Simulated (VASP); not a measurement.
# SrSn3Pd (I4mm) in VASP: single point with PBEsol

Aim: the single point of SrSn3Pd with PBEsol.

Program: VASP 6.6.1. These are calculated values, not measurements. Logs are shortened: lines on timing, memory, paths and dates and some standing lists are left out, and cuts for length are marked.

### 1 The cell of the first run

It takes space group I4mm (No. 107, tetragonal). The conventional cell has a = 4.899 Å, b = 4.899 Å, c = 11.368 Å, α = 90.00°, β = 90.00°, γ = 90.00°. Within 4.9 Å of Sr (site symmetry 4mm) lie 13 Sn at 3.59 to 4.74 Å and 5 Pd at 3.86 to 3.98 Å and 4 Sr at 4.90 Å. Within 3.6 Å of Sn (site symmetry 2mm) lie 2 Pd at 2.71 Å and 6 Sn at 3.10 to 3.46 Å. Within 3.6 Å of Sn (site symmetry 4mm) lie 1 Pd at 2.64 Å and 4 Sn at 3.10 Å and 4 Sr at 3.59 Å. Pd (site symmetry 4mm) has 5 Sn at 2.64 to 2.71 Å within 3.5 Å.

### 2 Single point, PBEsol (27.29 Å³/atom)

INCAR

```
PREC = Accurate ; ENCUT = 520
EDIFF = 1E-6 ; ISMEAR = 0
SIGMA = 0.1 ; LREAL = False
LASPH = True ; NELM = 60
ALGO = Fast ; ISIF = 2
LWAVE = False ; LCHARG = True
GGA = PS ; LELF = True
LVHAR = True ; NBANDS = 39
```

KPOINTS

```
Automatic mesh
0
Gamma
  10 10 10
```

POSCAR

```
SrSn3Pd
1.0
   -2.4496563860      2.4496563860      5.6841773735
    2.4496563860     -2.4496563860      5.6841773735
    2.4496563860      2.4496563860     -5.6841773735
Sr Sn Pd
1 3 1
Direct
   -0.0055024966     -0.0055024966      0.0000000000
    0.7451903029      0.2451903029      0.5000000000
    0.2451903029      0.7451903029      0.5000000000
    0.4118770695      0.4118770695      0.0000000000
    0.6442448212      0.6442448212      0.0000000000
```

Potentials or basis: VASP PAW PBE potentials, release 64 (Sr_sv, Sn_d, Pd).

The run is started by

```sh
> cat potpaw_PBE.64/Sr_sv/POTCAR potpaw_PBE.64/Sn_d/POTCAR potpaw_PBE.64/Pd/POTCAR > POTCAR
> mpirun -np 1 vasp_std > vasp.out
```

OUTCAR:

```text
PREC = Accurate
   ENCUT = 520
   EDIFF = 1E-6
   ISMEAR = 0
   LREAL = False
   LASPH = True
   NELM = 60
   ISIF = 2
   GGA = PS

 ion  position               nearest neighbor table
   1  0.994  0.994  0.000-   4 3.59   4 3.59   4 3.59   4 3.59   3 3.75   2 3.75   3 3.75   2 3.75
                             2 3.76   3 3.76   3 3.76   2 3.76   5 3.86   5 3.86   5 3.86   5 3.86
   2  0.745  0.245  0.500-   5 2.71   5 2.71   4 3.10   4 3.10   3 3.46   3 3.46   3 3.46   3 3.46
                             1 3.75   1 3.75   1 3.76   1 3.76
   3  0.245  0.745  0.500-   5 2.71   5 2.71   4 3.10   4 3.10   2 3.46   2 3.46   2 3.46   2 3.46
                             1 3.75   1 3.75   1 3.76   1 3.76
   4  0.412  0.412  0.000-   5 2.64   3 3.10   2 3.10   3 3.10   2 3.10   1 3.59   1 3.59   1 3.59
                             1 3.59
   5  0.644  0.644  0.000-   4 2.64   2 2.71   3 2.71   2 2.71   3 2.71   1 3.86   1 3.86   1 3.86
                             1 3.86   1 3.98

  LATTYP: Found a body centered tetragonal cell.
 ALAT       =     4.8993127720
 C/A-ratio  =     2.3203978346

  Lattice vectors:

 A1 = (  -2.4496563860,   2.4496563860,   5.6841773735)
 A2 = (   2.4496563860,  -2.4496563860,   5.6841773735)
 A3 = (   2.4496563860,   2.4496563860,  -5.6841773735)

Analysis of symmetry for initial positions (statically):
=====================================================================
 Subroutine PRICEL returns:
 Original cell was already a primitive cell.

 Routine SETGRP: Setting up the symmetry group for a
 body centered tetragonal supercell.

 Subroutine GETGRP returns: Found  8 space group operations
 (whereof  8 operations were pure point group operations)
 out of a pool of 16 trial point group operations.

The static configuration has the point symmetry C_4v.

Analysis of symmetry for dynamics (positions and initial velocities):
=====================================================================
 Subroutine PRICEL returns:
 Original cell was already a primitive cell.

 Routine SETGRP: Setting up the symmetry group for a
 body centered tetragonal supercell.

 Subroutine GETGRP returns: Found  8 space group operations
 (whereof  8 operations were pure point group operations)
 out of a pool of 16 trial point group operations.

The dynamic configuration has the point symmetry C_4v.

 Subroutine INISYM returns: Found  8 space group operations
 (whereof  8 operations are pure point group operations),
 and found     1 'primitive' translations

----------------------------------------------------------------------------------------

                                     Primitive cell
[... 103 lines left out ...]
   ISIF   =      2    stress and relaxation
   ISYM   =      2    0-nonsym 1-usesym 2-fastsym
   POTIM  = 0.5000    time-step for ionic-motion
   TEBEG  =    0.0;   TEEND  =   0.0 temperature during run
   PSTRESS=    0.0 pullay stress
   NELECT =      62.0000    total number of electrons
   NUPDOWN=      -1.0000    fix difference up-down
   EMIN   =  10.00;   EMAX   =-10.00  energy-range for DOS
   EFERMI =   0.00;   METHOD = LEGACY
   ISMEAR =     0;   SIGMA  =   0.10  broadening in eV -4-tet -1-fermi 0-gaus
   EFERMI_NEDOS =   21; number of points for ismear=-14 and -15
   IALGO  =     68    algorithm
   IMIX   =      4    mixing-type and parameters
     AMIX     =   0.40;   BMIX     =  1.00
     AMIX_MAG =   1.60;   BMIX_MAG =  1.00
  volume/ion in A,a.u.               =      27.29       184.15
  Fermi-wavevector in a.u.,A,eV,Ry     =   1.258615  2.378437 21.553133  1.584111
  Thomas-Fermi vector in A             =   2.392215
   LORBIT       =      0    0 simple, 1 ext, 2 COOP (PROOUT), +10 PAW based schemes
   GGA     = PS    functional components
   LHFCALC =     F    Hartree Fock is set to
   AEXX    =    0.0000 exact exchange contribution
   IVDW    =     0    specifies the selected vdW correction
   LEPSILON=     F    determine dielectric tensor
   LRPA    =     F    only Hartree local field effects (RPA)
 non-spin polarized calculation
 RMM-DIIS sequential band-by-band and
 Gauss-broadening in eV      SIGMA  =   0.10
  energy-cutoff  :      520.00
  volume of cell :      136.44
 maximum number of plane-waves:      3699
 NGX is ok and might be reduce to    50
   NGX = 25   NGY = 25   NGZ = 25

 number of electron      61.9999999 magnetization

 Free energy of the ion-electron system (eV)
  ---------------------------------------------------
  ext. energy  EPLUGINS =         0.00000000
  ---------------------------------------------------
  free energy    TOTEN  =       -23.53967391 eV

  energy without entropy =      -23.52972774  energy(sigma->0) =      -23.53470083

 E-fermi :   6.4898     XC(G=0): -10.1489

 val. band max:        6.4861739584   @ k =   0.3000   0.0000  -0.0000
 cond. band min:       6.5096401529   @ k =  -0.2000  -0.4000   0.2000
 fundamental gap:      0.0234661945
 Fermi energy:         6.4898418266

 k-point     1 :       0.0000    0.0000    0.0000
  band No.  band energies     occupation
      1     -29.5098      2.00000
      2     -14.8847      2.00000
      3     -14.8778      2.00000
      4     -14.8654      2.00000
      5     -14.8654      2.00000
      6     -14.8005      2.00000
[... 997 lines left out ...]
     38      10.7588      0.00000
     39      10.9348      0.00000

 [... further k-points ...]

------------------------ aborting loop because EDIFF is reached ----------------------------------------

  FORCE on cell =-STRESS in cart. coord.  units (eV):
  Direction    XX          YY          ZZ          XY          YZ          ZX
  --------------------------------------------------------------------------------------
  -------------------------------------------------------------------------------------
  Total       -2.7737187     -2.7737187     -2.8248909      0.0000000      0.0000000      0.0000000
  in kB      -32.5712959    -32.5712959    -33.1722032      0.0000000      0.0000000      0.0000000
  external PRESSURE =     -32.7715983 kB  Pullay stress =       0.0000000 kB

 VOLUME and BASIS-vectors are now :
 -----------------------------------------------------------------------------
  energy-cutoff  :      520.00
  volume of cell :      136.44
      direct lattice vectors                 reciprocal lattice vectors
    -2.449656386  2.449656386  5.684177373     0.000000000  0.204110259  0.087963476
     2.449656386 -2.449656386  5.684177373     0.204110259  0.000000000  0.087963476
     2.449656386  2.449656386 -5.684177373     0.204110259  0.204110259  0.000000000

 POSITION                                       TOTAL-FORCE (eV/Angst)
 -----------------------------------------------------------------------------------
      0.00000      0.00000     11.30580        -0.000000     -0.000000     -0.006664
      0.00000      2.44966      2.78741        -0.000000      0.000000      0.007040
      2.44966      0.00000      2.78741         0.000000     -0.000000      0.007040
      0.00000      0.00000      4.68236         0.000000      0.000000     -0.007768
      0.00000      0.00000      7.32400         0.000000      0.000000      0.000353
 -----------------------------------------------------------------------------------
    total drift:                                0.000000      0.000000     -0.000848

  FREE ENERGIE OF THE ION-ELECTRON SYSTEM (eV)
  ---------------------------------------------------
  free  energy   TOTEN  =       -23.5396739149 eV

  energy  without entropy=      -23.5297277370  energy(sigma->0) =      -23.53470083
```

OSZICAR:

```text
N       E                     dE             d eps       ncg     rms          rms(c)
DAV:   1     0.666955792972E+03    0.66696E+03   -0.29987E+04  8432   0.222E+03
DAV:   2     0.704079226347E+02   -0.59655E+03   -0.57633E+03  7963   0.620E+02
DAV:   3    -0.188325837908E+02   -0.89241E+02   -0.86922E+02  8917   0.197E+02
[... 20 lines left out ...]
RMM:  24    -0.235396684907E+02   -0.21323E-05   -0.21430E-05 10060   0.168E-02    0.797E-03
RMM:  25    -0.235396704352E+02   -0.19445E-05   -0.19175E-05  9647   0.152E-02    0.717E-03
RMM:  26    -0.235396717266E+02   -0.12914E-05   -0.13298E-05  9379   0.140E-02    0.507E-03
RMM:  27    -0.235396730033E+02   -0.12767E-05   -0.12868E-05  9149   0.128E-02    0.312E-03
RMM:  28    -0.235396739149E+02   -0.91156E-06   -0.86136E-06  8713   0.115E-02
   1 F= -.23539674E+02 E0= -.23534701E+02  d E =-.994618E-02
```

stdout:

```text
POSCAR found type information on POSCAR SrSnPd
 POSCAR found :  3 types and       5 ions
 scaLAPACK will be used
 -----------------------------------------------------------------------------
|                                                                             |
|                                                                             |
|     You enforced a specific xc type in the INCAR file but a different       |
[... 25 lines left out ...]
WARNING in EDDRMM: call to ZHEGV failed, returncode =   8  4     31
WARNING in EDDRMM: call to ZHEGV failed, returncode =   8  4     30
WARNING in EDDRMM: call to ZHEGV failed, returncode =   6  3     31
WARNING in EDDRMM: call to ZHEGV failed, returncode =   6  3     30
WARNING in EDDRMM: call to ZHEGV failed, returncode =   6  3     25
WARNING in EDDRMM: call to ZHEGV failed, returncode =   8  4     30
WARNING in EDDRMM: call to ZHEGV failed, returncode =   8  4     30
```

Wall time 45 min (1 thread of Intel Xeon Platinum 8259CL at 2.50GHz (Skylake/Cascade Lake), shared host); peak memory 0.72 GiB.

What came out:

```yaml
Free_energy: -23.5397 eV
Pressure: -3.3 GPa
Largest_force: 0.008 eV/Å
Band_gap_on_the_k_mesh: zero (bands 31 and 32 overlap by 1.53 eV)
```

Forces on the atoms (eV/Å):
```
Sr   0.000  0.000 -0.007
Sn   0.000  0.000  0.007
Sn   0.000  0.000  0.007
Sn   0.000  0.000 -0.008
Pd   0.000  0.000  0.000
```

Caveat: the cell stands under tension; the PAW data sets were made with another functional, which shifts forces and pressure a little; spin-orbit coupling is left out, which moves the levels of the heavy elements.

The gap in the log of VASP goes by the Fermi energy; the results here count the filled bands.